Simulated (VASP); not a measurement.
An input for VASP 6.6.1 (Pd):

The input INCAR:

```
SYSTEM = Pd
  PREC = Accurate
  ENCUT = 520
  EDIFF = 1E-6
  ISMEAR = -1
  SIGMA = 0.05
  LREAL = .False.
  LASPH = .True.
  NELM = 100
  ALGO = Normal
  ISIF = 2
  LWAVE = .False.
  LCHARG = .False.
  GGA = PS
  IVDW = 12
  NBANDS = 11
```

The input KPOINTS:

```
regular mesh
0
Gamma
  12 12 12
  0 0 0
```

POSCAR

```
Pd
1.0
   -0.0000059873      1.9508324676      1.9525154908
    1.9543360222      0.0000000776      1.9525080854
    1.9542703841      1.9508277999      0.0000415186
Pd
1
Direct
   -0.0155690000      0.0085160000      0.0095150000
```

Potentials or basis: VASP PAW PBE potentials, release 64 (Pd).

Launch:

```bash
$ cat potpaw_PBE.64/Pd/POTCAR > POTCAR
$ mpirun -np 1 vasp_std > vasp.out
```

**Question.** How does this run end?

**Answer.** The run stopped without a result. It printed:

OUTCAR:

```text
SYSTEM = Pd
   PREC = Accurate
   ENCUT = 520
   EDIFF = 1E-6
   ISMEAR = -1
   LREAL = .False.
   LASPH = .True.
   NELM = 100
   ISIF = 2
   GGA = PS
[... 56 lines left out ...]
|     E        R     R  R     R  O     O  R     R     ###     ###     ###     |
|     E        R     R  R     R  O     O  R     R     ###     ###     ###     |
|     EEEEE    RRRRRR   RRRRRR   O     O  RRRRRR       #       #       #      |
|     E        R   R    R   R    O     O  R   R                               |
|     E        R    R   R    R   O     O  R    R      ###     ###     ###     |
|     EEEEEEE  R     R  R     R  OOOOOOO  R     R     ###     ###     ###     |
|                                                                             |
|     VERY BAD NEWS! internal error in subroutineSGRCON:Found some            |
|     non-integer element in rotation matrix 3                                |
|                                                                             |
|       ---->  I REFUSE TO CONTINUE WITH THIS SICK JOB ... BYE!!! <----       |
|                                                                             |
 -----------------------------------------------------------------------------
```

On the terminal:

```text
POSCAR found type information on POSCAR Pd
 POSCAR found :  1 types and       1 ions
[... 26 lines left out ...]

1
```

The PBEsol+D3(BJ) single point behind this lasted 0.5 s of wall time on one MPI rank of Intel Xeon Platinum 8488C (Sapphire Rapids). The host was shared with other jobs.
